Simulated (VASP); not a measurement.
# BiPt (P6_3/mmc) in VASP: single point with PBE+D3(BJ)

Aim: the single point of BiPt with PBE+D3(BJ).

All numbers are computed with VASP 6.6.1; they aren't measurements. Logs are shortened: lines on timing, memory, paths and dates and some standing lists are left out, and cuts for length are marked.

**1. The cell of the first run**

It takes space group P6_3/mmc (No. 194, hexagonal). The conventional cell has a = 4.365 Å, b = 4.365 Å, c = 5.518 Å, α = 90.00°, β = 90.00°, γ = 120.00°. Bi (site symmetry -6m2) has 6 Pt at 2.87 Å and 6 Bi at 3.74 Å within 3.8 Å. Within 3.6 Å of Pt (site symmetry -3m) lie 2 Pt at 2.76 Å and 6 Bi at 2.87 Å.

**2. Single point, PBE+D3(BJ)**

Contents of INCAR:

```
SYSTEM = BiPt
PREC = Accurate
ENCUT = 520
EDIFF = 1E-6
ISMEAR = 0
SIGMA = 0.1
LREAL = .False.
LASPH = .True.
NELM = 100
ALGO = Fast
ISIF = 2
LWAVE = .False.
LCHARG = .False.
GGA = PE
IVDW = 12
NBANDS = 33
```

Contents of KPOINTS:

```
regular mesh
0
Gamma
  12 12 8
  0 0 0
```

Contents of POSCAR:

```
BiPt
1.0
    4.3654643563      0.0000000000      0.0000000000
   -2.1827321782      3.7806030318      0.0000000000
    0.0000000000      0.0000000000      5.5184890111
Bi Pt
2 2
Direct
    0.3333333333      0.6666666667      0.2500000000
    0.6666666667      0.3333333333      0.7500000000
    0.0000000000      0.0000000000      0.0000000000
    0.0000000000      0.0000000000      0.5000000000
```

Potentials or basis: VASP PAW PBE potentials, release 64 (Bi_d, Pt).

Started as:

```sh
cat potpaw_PBE.64/Bi_d/POTCAR potpaw_PBE.64/Pt/POTCAR > POTCAR
mpirun -np 1 vasp_std > vasp.out
```

OUTCAR:

```text
SYSTEM = BiPt
   PREC = Accurate
   ENCUT = 520
   EDIFF = 1E-6
   ISMEAR = 0
   LREAL = .False.
   LASPH = .True.
   NELM = 100
   ISIF = 2
   GGA = PE
   IVDW = 12
 IVDW          = 12

 ion  position               nearest neighbor table
   1  0.333  0.667  0.250-   3 2.87   4 2.87   3 2.87   4 2.87   3 2.87   4 2.87   2 3.74   2 3.74
                             2 3.74   2 3.74   2 3.74   2 3.74
   2  0.667  0.333  0.750-   3 2.87   4 2.87   3 2.87   4 2.87   3 2.87   4 2.87   1 3.74   1 3.74
                             1 3.74   1 3.74   1 3.74   1 3.74
   3  0.000  0.000  0.000-   4 2.76   4 2.76   1 2.87   2 2.87   1 2.87   2 2.87   2 2.87   1 2.87

   4  0.000  0.000  0.500-   3 2.76   3 2.76   1 2.87   2 2.87   1 2.87   2 2.87   2 2.87   1 2.87

  LATTYP: Found a hexagonal cell.
 ALAT       =     4.3654643563
 C/A-ratio  =     1.2641241712

  Lattice vectors:

 A1 = (   4.3654643563,   0.0000000000,   0.0000000000)
 A2 = (  -2.1827321782,   3.7806030318,   0.0000000000)
 A3 = (   0.0000000000,   0.0000000000,   5.5184890111)

Analysis of symmetry for initial positions (statically):
=====================================================================
 Subroutine PRICEL returns:
 Original cell was already a primitive cell.

 Routine SETGRP: Setting up the symmetry group for a
 hexagonal supercell.

 Subroutine GETGRP returns: Found 24 space group operations
 (whereof 12 operations were pure point group operations)
 out of a pool of 24 trial point group operations.

The static configuration has the point symmetry D_3d.
 The point group associated with its full space group is D_6h.

Analysis of symmetry for dynamics (positions and initial velocities):
=====================================================================
 Subroutine PRICEL returns:
 Original cell was already a primitive cell.

 Routine SETGRP: Setting up the symmetry group for a
 hexagonal supercell.

 Subroutine GETGRP returns: Found 24 space group operations
 (whereof 12 operations were pure point group operations)
 out of a pool of 24 trial point group operations.

The dynamic configuration has the point symmetry D_3d.
 The point group associated with its full space group is D_6h.

 Subroutine INISYM returns: Found 24 space group operations
 (whereof 12 operations are pure point group operations),
 and found     1 'primitive' translations

----------------------------------------------------------------------------------------

                                     Primitive cell

  volume of cell :      91.0776

  direct lattice vectors                    reciprocal lattice vectors
     4.365464356  0.000000000  0.000000000     0.229070706  0.132254033  0.000000000
    -2.182732178  3.780603032  0.000000000     0.000000000  0.264508067  0.000000000
     0.000000000  0.000000000  5.518489011     0.000000000  0.000000000  0.181209023

  length of vectors
     4.365464356  4.365464356  5.518489011     0.264508067  0.264508067  0.181209023

  position of ions in fractional coordinates (direct lattice)
     0.333333333  0.666666667  0.250000000
     0.666666667  0.333333333  0.750000000
     0.000000000  0.000000000  0.000000000
     0.000000000  0.000000000  0.500000000

  ion indices of the primitive-cell ions
   primitive index   ion index
                 1           1
                 2           2
                 3           3
                 4           4

----------------------------------------------------------------------------------------

 KPOINTS: regular mesh

Automatic generation of k-mesh.
 Grid dimensions read from file:
 generate k-points for:   12   12    8

 Generating k-lattice:

  Cartesian coordinates                     Fractional coordinates (reciprocal lattice)
     0.019089225  0.011021169  0.000000000     0.083333333  0.000000000  0.000000000
     0.000000000  0.022042339  0.000000000     0.000000000  0.083333333  0.000000000
     0.000000000  0.000000000  0.022651128     0.000000000  0.000000000  0.125000000

  Length of vectors
     0.022042339  0.022042339  0.022651128

  Shift w.r.t. Gamma in fractional coordinates (k-lattice)
     0.000000000  0.000000000  0.000000000

 Subroutine IBZKPT returns following result:
 ===========================================

 Found     95 irreducible k-points:

 Following reciprocal coordinates:
            Coordinates               Weight
  0.000000  0.000000  0.000000      1.000000
  0.083333  0.000000  0.000000      6.000000
  0.166667  0.000000  0.000000      6.000000
  0.250000  0.000000  0.000000      6.000000
  0.333333  0.000000  0.000000      6.000000
  0.416667  0.000000  0.000000      6.000000
[... 16 lines left out ...]
  0.250000  0.000000  0.125000     12.000000
  0.333333  0.000000  0.125000     12.000000
 [... further k-points ...]
   k-points           NKPTS =     95   k-points in BZ     NKDIM =     95   number of bands    NBANDS=     33
   number of dos      NEDOS =    301   number of ions     NIONS =      4
   total plane-waves  NPLWV =  43008
   dimension x,y,z NGX =    32 NGY =   32 NGZ =   42
   dimension x,y,z NGXF=    64 NGYF=   64 NGZF=   84
   ions per type =               2   2
   NGX,Y,Z   is equivalent  to a cutoff of  12.19, 12.19, 12.65 a.u.
   NGXF,Y,Z  is equivalent  to a cutoff of  24.37, 24.37, 25.31 a.u.
 SYSTEM =  BiPt
   PREC   = accura    normal or accurate (medium, high low for compatibility)
   ISTART =      0    job   : 0-new  1-cont  2-samecut
   ICHARG =      2    charge: 1-file 2-atom 10-const
   ISPIN  =      1    spin polarized calculation?
   LNONCOLLINEAR =      F non collinear calculations
   LSORBIT =      F    spin-orbit coupling
   LASPH  =      T    aspherical Exc in radial PAW
   ENCUT  =  520.0 eV  38.22 Ry    6.18 a.u.   8.12  8.12 10.26*2*pi/ulx,y,z
   NELM   =    100;   NELMIN=  2; NELMDL= -5     # of ELM steps
   EDIFF  = 0.1E-05   stopping-criterion for ELM
   LREAL  =      F    real-space projection
   EDIFFG = 0.1E-04   stopping-criterion for IOM
   NSW    =      0    number of steps for IOM
   IBRION =     -1    ionic relax: 0-MD 1-quasi-New 2-CG
   NFREE  =      0    steps in history (QN), initial steepest desc. (CG)
   ISIF   =      2    stress and relaxation
   ISYM   =      2    0-nonsym 1-usesym 2-fastsym
   POTIM  = 0.5000    time-step for ionic-motion
   TEBEG  =    0.0;   TEEND  =   0.0 temperature during run
   PSTRESS=    0.0 pullay stress
   NELECT =      50.0000    total number of electrons
   NUPDOWN=      -1.0000    fix difference up-down
   EMIN   =  10.00;   EMAX   =-10.00  energy-range for DOS
   EFERMI =   0.00;   METHOD = LEGACY
   ISMEAR =     0;   SIGMA  =   0.10  broadening in eV -4-tet -1-fermi 0-gaus
   EFERMI_NEDOS =   21; number of points for ismear=-14 and -15
   IALGO  =     68    algorithm
   IMIX   =      4    mixing-type and parameters
     AMIX     =   0.40;   BMIX     =  1.00
     AMIX_MAG =   1.60;   BMIX_MAG =  1.00
  volume/ion in A,a.u.               =      22.77       153.66
  Fermi-wavevector in a.u.,A,eV,Ry     =   1.340482  2.533143 24.448193  1.796892
  Thomas-Fermi vector in A             =   2.468791
   LORBIT       =      0    0 simple, 1 ext, 2 COOP (PROOUT), +10 PAW based schemes
   GGA     = PE    functional components
   LHFCALC =     F    Hartree Fock is set to
   AEXX    =    0.0000 exact exchange contribution
   IVDW    =    12    specifies the selected vdW correction
   LEPSILON=     F    determine dielectric tensor
   LRPA    =     F    only Hartree local field effects (RPA)
 non-spin polarized calculation
 RMM-DIIS sequential band-by-band and
 Gauss-broadening in eV      SIGMA  =   0.10
  energy-cutoff  :      520.00
  volume of cell :       91.08
 maximum number of plane-waves:      2484
   NGX = 17   NGY = 17   NGZ = 21

 number of electron      50.0000001 magnetization

 Free energy of the ion-electron system (eV)
  ---------------------------------------------------
  ext. energy  EPLUGINS =         0.00000000
  ---------------------------------------------------
  free energy    TOTEN  =       -21.02009596 eV

  energy without entropy =      -21.01153548  energy(sigma->0) =      -21.01581572

 E-fermi :   9.1167     XC(G=0): -11.3158

 val. band max:        9.1024628659   @ k =   0.3333   0.0833   0.5000
 cond. band min:       9.1388922310   @ k =   0.3333   0.2500   0.1250
 fundamental gap:      0.0364293651
 Fermi energy:         9.1167308993

 k-point     1 :       0.0000    0.0000    0.0000
  band No.  band energies     occupation
      1     -13.9096      2.00000
      2     -13.9096      2.00000
      3     -13.8718      2.00000
      4     -13.8664      2.00000
      5     -13.8664      2.00000
      6     -13.8578      2.00000
[... 25 lines left out ...]
     32      14.8108      0.00000
     33      16.7674      0.00000

 k-point     2 :       0.0833    0.0000    0.0000
  band No.  band energies     occupation
      1     -13.9095      2.00000
      2     -13.9077      2.00000
      3     -13.8752      2.00000
      4     -13.8653      2.00000
      5     -13.8617      2.00000
      6     -13.8610      2.00000
[... 25 lines left out ...]
     32      15.1092      0.00000
     33      15.8485      0.00000

 k-point     3 :       0.1667    0.0000    0.0000
  band No.  band energies     occupation
      1     -13.9093      2.00000
      2     -13.9033      2.00000
      3     -13.8792      2.00000
      4     -13.8668      2.00000
      5     -13.8622      2.00000
      6     -13.8542      2.00000
[... 25 lines left out ...]
     32      15.2174      0.00000
     33      16.0365      0.00000

 k-point     4 :       0.2500    0.0000    0.0000
  band No.  band energies     occupation
      1     -13.9091      2.00000
      2     -13.8993      2.00000
      3     -13.8843      2.00000
      4     -13.8684      2.00000
      5     -13.8579      2.00000
      6     -13.8507      2.00000
[... 673 lines left out ...]
     32      15.4397      0.00000
     33      15.7996      0.00000

 k-point    23 :       0.2500    0.0000    0.1250
  band No.  band energies     occupation
      1     -13.9071      2.00000
      2     -13.8997      2.00000
      3     -13.8830      2.00000
      4     -13.8687      2.00000
      5     -13.8598      2.00000
      6     -13.8497      2.00000
[... 25 lines left out ...]
     32      15.8250      0.00000
     33      16.5133      0.00000

 k-point    24 :       0.3333    0.0000    0.1250
  band No.  band energies     occupation
      1     -13.9067      2.00000
      2     -13.8999      2.00000
      3     -13.8872      2.00000
      4     -13.8675      2.00000
      5     -13.8556      2.00000
      6     -13.8463      2.00000
[... 25 lines left out ...]
     32      15.6714      0.00000
     33      16.6237      0.00000

 [... further k-points ...]

------------------------ aborting loop because EDIFF is reached ----------------------------------------

 Edisp (eV)   -2.41141

 E8    (eV) :    -1.1529

  FORCE on cell =-STRESS in cart. coord.  units (eV):
  Direction    XX          YY          ZZ          XY          YZ          ZX
  --------------------------------------------------------------------------------------
  -------------------------------------------------------------------------------------
  Total      -0.04528    -0.04528    -0.07248     0.00000     0.00000    -0.00000
  in kB      -0.79654    -0.79654    -1.27498     0.00000     0.00000    -0.00000
  external pressure =       -0.96 kB  Pullay stress =        0.00 kB

 VOLUME and BASIS-vectors are now :
 -----------------------------------------------------------------------------
  energy-cutoff  :      520.00
  volume of cell :       91.08
      direct lattice vectors                 reciprocal lattice vectors
     4.365464356  0.000000000  0.000000000     0.229070706  0.132254033  0.000000000
    -2.182732178  3.780603032  0.000000000     0.000000000  0.264508067  0.000000000
     0.000000000  0.000000000  5.518489011     0.000000000  0.000000000  0.181209023

 POSITION                                       TOTAL-FORCE (eV/Angst)
 -----------------------------------------------------------------------------------
     -0.00000      2.52040      1.37962         0.000000     -0.000000      0.000000
      2.18273      1.26020      4.13887        -0.000000      0.000000      0.000000
      0.00000      0.00000      0.00000        -0.000000     -0.000000      0.000000
      0.00000      0.00000      2.75924        -0.000000     -0.000000      0.000000
 -----------------------------------------------------------------------------------
    total drift:                               -0.000000      0.000000     -0.000000

  FREE ENERGIE OF THE ION-ELECTRON SYSTEM (eV)
  ---------------------------------------------------
  free  energy   TOTEN  =       -23.4315060005 eV

  energy  without entropy=      -23.4229455201  energy(sigma->0) =      -23.42722576
```

It took 3.3 min on 1 thread of Intel Xeon Platinum 8259CL at 2.50GHz (Skylake/Cascade Lake), shared host; peak memory 0.38 GiB.

Results:

| Property | Result |
| --- | --- |
| Free energy | -23.4315 eV |
| Pressure | -0.1 GPa |
| Band gap on the k mesh | zero (bands 25 and 26 overlap by 3.88 eV) |
| Dispersion energy per atom | -0.603 eV |

Caveat: spin-orbit coupling is left out, which moves the levels of the heavy elements.

The gap in the log of VASP goes by the Fermi energy; the results here count the filled bands.